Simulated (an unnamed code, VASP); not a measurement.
# Cross-check of ZnCr2S4 (Kalininite) between VASP and the unnamed code

Aim: how closely do two programs agree when they are given the same cell, functional and k mesh? The cell is taken from a series of VASP runs on this material, whose earlier steps may have relaxed, scaled or displaced it; both programs get it as it stands.

Program: the unnamed code. Level of theory: plane waves, with VASP 6.6.1 beside it; single point at PBE, DFT+U. Results are calculated unless marked as measured.

In doubt: warnings of the run leave room for a lower electronic state, so energies may not be the lowest and differences between runs may mislead.

### Step 1. Starting point

It takes space group Fd-3m (No. 227, cubic). Conventional cell: a = 9.986 Å, b = 9.986 Å, c = 9.986 Å, α = 90.00°, β = 90.00°, γ = 90.00°. Zn has 4 S at 2.32 Å nearest. Nearest to Cr lie 6 S at 2.41 Å. Nearest to S lie 1 Zn at 2.32 Å and 3 Cr at 2.41 Å. Farther neighbours and most contacts between anions are not listed.

Coordinates:

```cif
data_structure
_symmetry_space_group_name_H-M 'Fd-3m:1'
_symmetry_Int_Tables_number 227
_cell_length_a 9.9860
_cell_length_b 9.9860
_cell_length_c 9.9860
_cell_angle_alpha 90.000
_cell_angle_beta 90.000
_cell_angle_gamma 90.000
_cell_volume 995.81
loop_
_atom_site_label
_atom_site_type_symbol
_atom_site_symmetry_multiplicity
_atom_site_Wyckoff_symbol
_atom_site_fract_x
_atom_site_fract_y
_atom_site_fract_z
_atom_site_occupancy
Zn1 Zn 8 b 0.00000 0.00000 0.50000 1
Cr1 Cr 16 c 0.12500 0.12500 0.12500 1
S1 S 32 e 0.38420 0.88420 0.38420 1
```

### Step 2. VASP: single point, PBE, DFT+U

With cell and atoms fixed, the geometry can't cause a difference; cores, projectors, grids and the points listed under the comparison can.

Lines of VASP's logs that name or quote its potential files are left out.

The input, INCAR:

```
SYSTEM = ZnCr2S4
PREC = Normal
ENCUT = 350
EDIFF = 1E-06
NELM = 150
ISMEAR = -1
SIGMA = 0.1
LREAL = .FALSE.
ALGO = Normal
GGA = PE
NBANDS = 77
ISPIN = 2
MAGMOM = 0 0 3 3 -3 -3 0 0 0 0 0 0 0 0
LDAU = .TRUE.
LDAUTYPE = 2
LDAUL = -1 2 -1
LDAUU = 0 3.5 0
LDAUJ = 0 0 0
LDAUPRINT = 1
LASPH = .TRUE.
LMAXMIX = 4
LORBIT = 11
LWAVE = .FALSE.
LCHARG = .TRUE.
KPAR = 4
AMIX = 0.2
BMIX = 1E-04
AMIX_MAG = 0.8
BMIX_MAG = 1E-04
```

The input, POSCAR:

```
ZnCr2S4
1.0
    0.0000000000      4.9930000000      4.9930000000
    4.9930000000      0.0000000000      4.9930000000
    4.9930000000      4.9930000000      0.0000000000
Zn Cr S
2 4 8
Direct
    0.0000000000      0.0000000000      0.0000000000
    0.2500000000      0.2500000000      0.2500000000
    0.6250000000      0.6250000000      0.6250000000
    0.1250000000      0.6250000000      0.6250000000
    0.6250000000      0.6250000000      0.1250000000
    0.6250000000      0.1250000000      0.6250000000
    0.3842000000      0.3842000000      0.3842000000
    0.4026000000      0.8658000000      0.8658000000
    0.3842000000      0.3842000000      0.8474000000
    0.8658000000      0.4026000000      0.8658000000
    0.8474000000      0.3842000000      0.3842000000
    0.8658000000      0.8658000000      0.8658000000
    0.3842000000      0.8474000000      0.3842000000
    0.8658000000      0.8658000000      0.4026000000
```

The input, KPOINTS:

```
Automatic mesh
0
Gamma
4 4 4
0 0 0
```

PAW data sets: Zn, Cr_pv and S (PBE family, release 64).

The run is started by

```
$ mpirun -np 4 vasp_std
```

Numbers of over 12 decimals in the logs are rounded to 6 here.

What it wrote:

```text
[banner, memory and clock lines left out]
running    4 mpi-ranks, on    1 nodes
 distrk:  each k-point on    1 cores,    4 groups
 distr:  one band on    1 cores,    1 groups

 POSCAR found type information on POSCAR ZnCrS
 POSCAR found :  3 types and      14 ions
 LDA part: xc-table for (Slater+PW92), standard interpolation
 POSCAR, INCAR and KPOINTS ok, starting setup
 FFT: planning ... GRIDC
 FFT: planning ... GRID_SOFT
 FFT: planning ... GRID
 WAVECAR not read
 entering main loop
       N       E                     dE             d eps       ncg     rms          rms(c)
DAV:   1     0.112381626882E+04    0.11238E+04   -0.47716E+04  4316   0.127E+03
DAV:   2     0.809140366718E+02   -0.10429E+04   -0.99651E+03  4020   0.395E+02
DAV:   3    -0.696125155316E+02   -0.15053E+03   -0.14335E+03  4804   0.145E+02
DAV:   4    -0.788824747985E+02   -0.92700E+01   -0.91806E+01  4784   0.352E+01
DAV:   5    -0.791165858529E+02   -0.23411E+00   -0.23369E+00  4896   0.594E+00    0.309E+01
DAV:   6    -0.746259586553E+02    0.44906E+01   -0.35336E+01  5422   0.362E+01    0.195E+01
DAV:   7    -0.750944083035E+02   -0.46845E+00   -0.49171E+00  5684   0.174E+01    0.154E+01
DAV:   8    -0.751906026505E+02   -0.96194E-01   -0.25018E+00  5415   0.844E+00    0.102E+01
DAV:   9    -0.753531871455E+02   -0.16258E+00   -0.12670E+00  5219   0.886E+00    0.327E+00
DAV:  10    -0.753670470924E+02   -0.13860E-01   -0.53004E-02  5072   0.261E+00    0.152E+00
DAV:  11    -0.753625102846E+02    0.45368E-02   -0.34073E-02  5161   0.187E+00    0.665E-01
DAV:  12    -0.753623216759E+02    0.18861E-03   -0.12329E-02  4760   0.542E-01    0.480E-01
DAV:  13    -0.753625951564E+02   -0.27348E-03   -0.22907E-03  5569   0.223E-01    0.212E-01
DAV:  14    -0.753627549349E+02   -0.15978E-03   -0.31459E-04  5856   0.905E-02    0.166E-01
DAV:  15    -0.753628722152E+02   -0.11728E-03   -0.15784E-04  5371   0.842E-02    0.552E-02
DAV:  16    -0.753628930744E+02   -0.20859E-04   -0.50097E-05  4680   0.314E-02    0.201E-02
DAV:  17    -0.753628945253E+02   -0.14508E-05   -0.74926E-06  4795   0.102E-02    0.163E-02
DAV:  18    -0.753628943791E+02    0.14622E-06   -0.31587E-07  2811   0.375E-03
   1 F= -.75362894E+02 E0= -.75362613E+02  d E =-.563157E-03  mag=     0.0000
```

Parts of OUTCAR (step 2):

```text
ion  position               nearest neighbor table
   1  0.000  0.000  0.000-   8 2.32  10 2.32  12 2.32  14 2.32
   2  0.250  0.250  0.250-   7 2.32   9 2.32  11 2.32  13 2.32
   3  0.625  0.625  0.625-   8 2.41   9 2.41  10 2.41  11 2.41  13 2.41  14 2.41
   4  0.125  0.625  0.625-   9 2.41  14 2.41  10 2.41  12 2.41  13 2.41   7 2.41
   5  0.625  0.625  0.125-   8 2.41  10 2.41  11 2.41  13 2.41  12 2.41   7 2.41
   6  0.625  0.125  0.625-   9 2.41  14 2.41   7 2.41  11 2.41  12 2.41   8 2.41
   7  0.384  0.384  0.384-   2 2.32   4 2.41   5 2.41   6 2.41
   8  0.403  0.866  0.866-   1 2.32   5 2.41   3 2.41   6 2.41
   9  0.384  0.384  0.847-   2 2.32   4 2.41   6 2.41   3 2.41
  10  0.866  0.403  0.866-   1 2.32   5 2.41   4 2.41   3 2.41
  11  0.847  0.384  0.384-   2 2.32   5 2.41   3 2.41   6 2.41
  12  0.866  0.866  0.866-   1 2.32   4 2.41   5 2.41   6 2.41
  13  0.384  0.847  0.384-   2 2.32   5 2.41   4 2.41   3 2.41
  14  0.866  0.866  0.403-   1 2.32   4 2.41   6 2.41   3 2.41

  LATTYP: Found a face centered cubic cell.
 ALAT       =     9.9860000000

 Subroutine GETGRP returns: Found 48 space group operations
 (whereof 24 operations were pure point group operations)

The static configuration has the point symmetry T_d .
 The point group associated with its full space group is O_h .

 Found     13 irreducible k-points:

   k-points           NKPTS =     13   k-points in BZ     NKDIM =     13   number of bands    NBANDS=     77

   dimension x,y,z NGX =    32 NGY =   32 NGZ =   32
   dimension x,y,z NGXF=    64 NGYF=   64 NGZF=   64

   ENCUT  =  350.0 eV  25.72 Ry    5.07 a.u.  10.77 10.77 10.77*2*pi/ulx,y,z

   NELECT =     120.0000    total number of electrons

 k-points in reciprocal lattice and weights: Automatic mesh
   0.00000000  0.00000000  0.00000000       0.016
   0.25000000  0.00000000  0.00000000       0.125
   0.50000000  0.00000000  0.00000000       0.062
   0.25000000  0.25000000  0.00000000       0.062
   0.00000000  0.25000000  0.25000000       0.031
   0.50000000  0.25000000  0.00000000       0.250
   0.00000000  0.50000000  0.25000000       0.125
  -0.25000000  0.25000000  0.00000000       0.125
   0.00000000 -0.25000000  0.25000000       0.062
   0.50000000  0.50000000  0.00000000       0.031
   0.00000000  0.50000000  0.50000000       0.016
  -0.25000000  0.50000000  0.25000000       0.062
   0.50000000  0.25000000 -0.25000000       0.031

atom =   3  type =  2  l = 2

 onsite density matrix

spin component  1

  0.9142 -0.0030 -0.0043 -0.0037 -0.0019
 -0.0030  0.9134  0.0058 -0.0030 -0.0101
 -0.0043  0.0058  0.3791  0.0038 -0.0081
 -0.0037 -0.0030  0.0038  0.9142  0.0028
 -0.0019 -0.0101 -0.0081  0.0028  0.3885

spin component  2

  0.0303 -0.0006  0.0021 -0.0002 -0.0004
 -0.0006  0.0337 -0.0002 -0.0006  0.0004
  0.0021 -0.0002  0.2175 -0.0007  0.0041
 -0.0002 -0.0006 -0.0007  0.0303 -0.0020
 -0.0004  0.0004  0.0041 -0.0020  0.2128

 occupancies and eigenvectors

  o =  0.0299  v =  0.0000  0.0000  0.0000  0.0000  0.0000  0.6880  0.2310 -0.0050  0.6880  0.0087      0.0000  0.0000  0.0000  0.0000  0.0000  0.0000  0.0000  0.0000  0.0000  0.0000
  o =  0.0305  v =  0.0000  0.0000  0.0000  0.0000  0.0000  0.7071  0.0000 -0.0105 -0.7071 -0.0061      0.0000  0.0000  0.0000  0.0000  0.0000  0.0000  0.0000  0.0000  0.0000  0.0000
  o =  0.0339  v =  0.0000  0.0000  0.0000  0.0000  0.0000  0.1633 -0.9730 -0.0025  0.1633  0.0044      0.0000  0.0000  0.0000  0.0000  0.0000  0.0000  0.0000  0.0000  0.0000  0.0000
  o =  0.2105  v =  0.0000  0.0000  0.0000  0.0000  0.0000 -0.0077  0.0026 -0.5000 -0.0077  0.8660      0.0000  0.0000  0.0000  0.0000  0.0000  0.0000  0.0000  0.0000  0.0000  0.0000
  o =  0.2199  v =  0.0000  0.0000  0.0000  0.0000  0.0000  0.0086  0.0000  0.8660 -0.0086  0.5000      0.0000  0.0000  0.0000  0.0000  0.0000  0.0000  0.0000  0.0000  0.0000  0.0000
  o =  0.3744  v = -0.0086  0.0000 -0.8660  0.0086 -0.5000  0.0000  0.0000  0.0000  0.0000  0.0000      0.0000  0.0000  0.0000  0.0000  0.0000  0.0000  0.0000  0.0000  0.0000  0.0000
  o =  0.3929  v =  0.0009 -0.0223  0.4999  0.0009 -0.8658  0.0000  0.0000  0.0000  0.0000  0.0000      0.0000  0.0000  0.0000  0.0000  0.0000  0.0000  0.0000  0.0000  0.0000  0.0000
  o =  0.9075  v = -0.5803 -0.5713 -0.0059 -0.5803  0.0102  0.0000  0.0000  0.0000  0.0000  0.0000      0.0000  0.0000  0.0000  0.0000  0.0000  0.0000  0.0000  0.0000  0.0000  0.0000
  o =  0.9167  v = -0.4041  0.8204  0.0095 -0.4041 -0.0165  0.0000  0.0000  0.0000  0.0000  0.0000      0.0000  0.0000  0.0000  0.0000  0.0000  0.0000  0.0000  0.0000  0.0000  0.0000
  o =  0.9179  v =  0.7071  0.0000 -0.0105 -0.7071 -0.0061  0.0000  0.0000  0.0000  0.0000  0.0000      0.0000  0.0000  0.0000  0.0000  0.0000  0.0000  0.0000  0.0000  0.0000  0.0000

atom =   4  type =  2  l = 2

 onsite density matrix

spin component  1

  0.9142  0.0030  0.0043 -0.0037  0.0019
  0.0030  0.9134  0.0058  0.0030 -0.0101
  0.0043  0.0058  0.3791 -0.0038 -0.0081
[...]
o =  0.9179  v =  0.0000  0.0000  0.0000  0.0000  0.0000  0.7071  0.0000  0.0105  0.7071  0.0061      0.0000  0.0000  0.0000  0.0000  0.0000  0.0000  0.0000  0.0000  0.0000  0.0000

 average (electrostatic) potential at core
       1 -33.9926       2 -33.9926       3 -71.4712       4 -71.4712       5 -71.4712
       6 -71.4712       7 -86.0378       8 -86.0378       9 -86.0378      10 -86.0378
      11 -86.0378      12 -86.0378      13 -86.0378      14 -86.0378

 E-fermi :   5.4462

 spin component 1
 k-point     1 :       0.0000    0.0000    0.0000
  band No.  band energies     occupation
    ...
     56       3.3180      1.00000
     57       3.4953      1.00000
     58       4.7679      0.99887
     59       4.7698      0.99885
     60       4.7721      0.99882
     61       6.6697      0.00000
     62       6.9082      0.00000
     63       7.0720      0.00000
     64       7.1788      0.00000
     65       7.4109      0.00000
    ...

 k-point     2 :       0.2500    0.0000    0.0000
  band No.  band energies     occupation
    ...
     56       3.4609      1.00000
     57       3.4613      1.00000
     58       3.8732      1.00000
     59       4.6517      0.99965
     60       4.6846      0.99951
     61       6.7800      0.00000
     62       6.8767      0.00000
     63       7.0777      0.00000
     64       7.1362      0.00000
     65       7.1919      0.00000
    ...

 k-point     3 :       0.5000    0.0000    0.0000
  band No.  band energies     occupation
    ...
     56       3.5801      1.00000
     57       3.6174      1.00000
     58       3.8938      1.00000
     59       4.4009      0.99997
     60       4.4090      0.99997
     61       6.6900      0.00000
     62       6.8028      0.00000
     63       6.9244      0.00000
     64       6.9753      0.00000
     65       7.4451      0.00000
    ...

 k-point     4 :       0.2500    0.2500    0.0000
  band No.  band energies     occupation
    ...
     56       3.4175      1.00000
     57       3.4398      1.00000
     58       3.8809      1.00000
     59       4.4909      0.99993
     60       4.4975      0.99992
     61       6.5677      0.00001
     62       6.5779      0.00001
     63       7.1885      0.00000
     64       7.3214      0.00000
     65       7.3922      0.00000
    ...

 k-point     5 :       0.0000    0.2500    0.2500
  band No.  band energies     occupation
    ...
     56       3.3875      1.00000
     57       3.4327      1.00000
     58       3.8571      1.00000
     59       4.4638      0.99995
     60       4.5456      0.99988
     61       6.4607      0.00004
     62       6.7004      0.00000
     63       7.0408      0.00000
     64       7.1676      0.00000
     65       7.3048      0.00000
    ...

 k-point     6 :       0.5000    0.2500    0.0000
  band No.  band energies     occupation
    ...
     56       3.3770      1.00000
     57       3.7375      1.00000
     58       3.7849      1.00000
     59       4.0164      1.00000
     60       4.2878      0.99999
     61       6.4358      0.00005
     62       6.4472      0.00004
     63       6.9909      0.00000
     64       7.1940      0.00000
     65       7.7342      0.00000
    ...

  Total        6.4768513      6.2535884      6.2535884      0.0000000      0.0000000      0.0000000
  in kB       41.6830809     40.2462279     40.2462279      0.0000000      0.0000000      0.0000000
  external PRESSURE =      40.7251789 kB  Pullay stress =       0.0000000 kB

  energy-cutoff  :      350.00
  volume of cell :      248.95
      direct lattice vectors                 reciprocal lattice vectors
     0.000000000  4.993000000  4.993000000    -0.100140196  0.100140196  0.100140196
     4.993000000  0.000000000  4.993000000     0.100140196 -0.100140196  0.100140196
     4.993000000  4.993000000  0.000000000     0.100140196  0.100140196 -0.100140196

 POSITION                                       TOTAL-FORCE (eV/Angst)
 -----------------------------------------------------------------------------------
      0.00000      0.00000      0.00000        -0.000000     -0.000000     -0.000000
      2.49650      2.49650      2.49650        -0.000000     -0.000000     -0.000000
      6.24125      6.24125      6.24125        -0.000000     -0.000000     -0.000000
      6.24125      3.74475      3.74475        -0.000000     -0.000000     -0.000000
      3.74475      3.74475      6.24125        -0.000000     -0.000000     -0.000000
      3.74475      6.24125      3.74475        -0.000000     -0.000000     -0.000000
      3.83662      3.83662      3.83662        -0.142077     -0.111533     -0.111533
      8.64588      6.33312      6.33312         0.142077     -0.111533     -0.111533
      6.14938      6.14938      3.83662         0.142077      0.111533     -0.111533
      6.33312      8.64588      6.33312        -0.142077      0.111533     -0.111533
      3.83662      6.14938      6.14938        -0.142077      0.111533      0.111533
      8.64588      8.64588      8.64588         0.142077      0.111533      0.111533
      6.14938      3.83662      6.14938         0.142077     -0.111533      0.111533
      6.33312      6.33312      8.64588        -0.142077     -0.111533      0.111533
 -----------------------------------------------------------------------------------
    total drift:                                0.000000      0.000000      0.000000

  FREE ENERGIE OF THE ION-ELECTRON SYSTEM (eV)
  ---------------------------------------------------
  free  energy   TOTEN  =       -75.3628943791 eV

  energy  without entropy=      -75.3623312221  energy(sigma->0) =      -75.36261280

 total charge
# of ion       s       p       d       tot
------------------------------------------
    1        0.523   0.484   9.791  10.798
    2        0.523   0.484   9.791  10.798
    3        0.289   6.292   4.008  10.589
    4        0.289   6.292   4.008  10.589
    5        0.289   6.292   4.008  10.589
    6        0.289   6.292   4.008  10.589
    7        1.322   2.452   0.000   3.774
    8        1.322   2.452   0.000   3.774
    9        1.322   2.452   0.000   3.774
   10        1.322   2.452   0.000   3.774
   11        1.322   2.452   0.000   3.774
   12        1.322   2.452   0.000   3.774
   13        1.322   2.452   0.000   3.774
   14        1.322   2.452   0.000   3.774
--------------------------------------------------
tot         12.777  45.753  35.615  94.145

 magnetization (x)
# of ion       s       p       d       tot
------------------------------------------
    1        0.000   0.000   0.000   0.000
    2        0.000   0.000   0.000   0.000
    3        0.026   0.031   2.977   3.035
    4        0.026   0.031   2.977   3.035
    5       -0.026  -0.031  -2.977  -3.035
    6       -0.026  -0.031  -2.977  -3.035
    7        0.003   0.030   0.000   0.033
    8        0.003   0.030   0.000   0.033
    9       -0.003  -0.030   0.000  -0.033
   10       -0.003  -0.030   0.000  -0.033
   11        0.003   0.030   0.000   0.033
   12        0.003   0.030   0.000   0.033
   13       -0.003  -0.030   0.000  -0.033
   14       -0.003  -0.030   0.000  -0.033
--------------------------------------------------
tot          0.000   0.000   0.000   0.000

[... 6 further parts left out ...]
```

The magnetic state follows from one typed start and may not be the lowest.

(Part 1 of 2 ends here.)

[Lines on the potential files, build, host, timing and source positions are cut from VASP's logs without a mark.]

[Logs are printed without paths, hosts, clocks, repeated set-up lines and the standing remarks that a program may print on its own settings, such as how far it seeks lower states.]

[Hosts, paths, dates, database ids (printed as entryN), source tags and the programs' standing remarks are cut or masked in the printed files.]
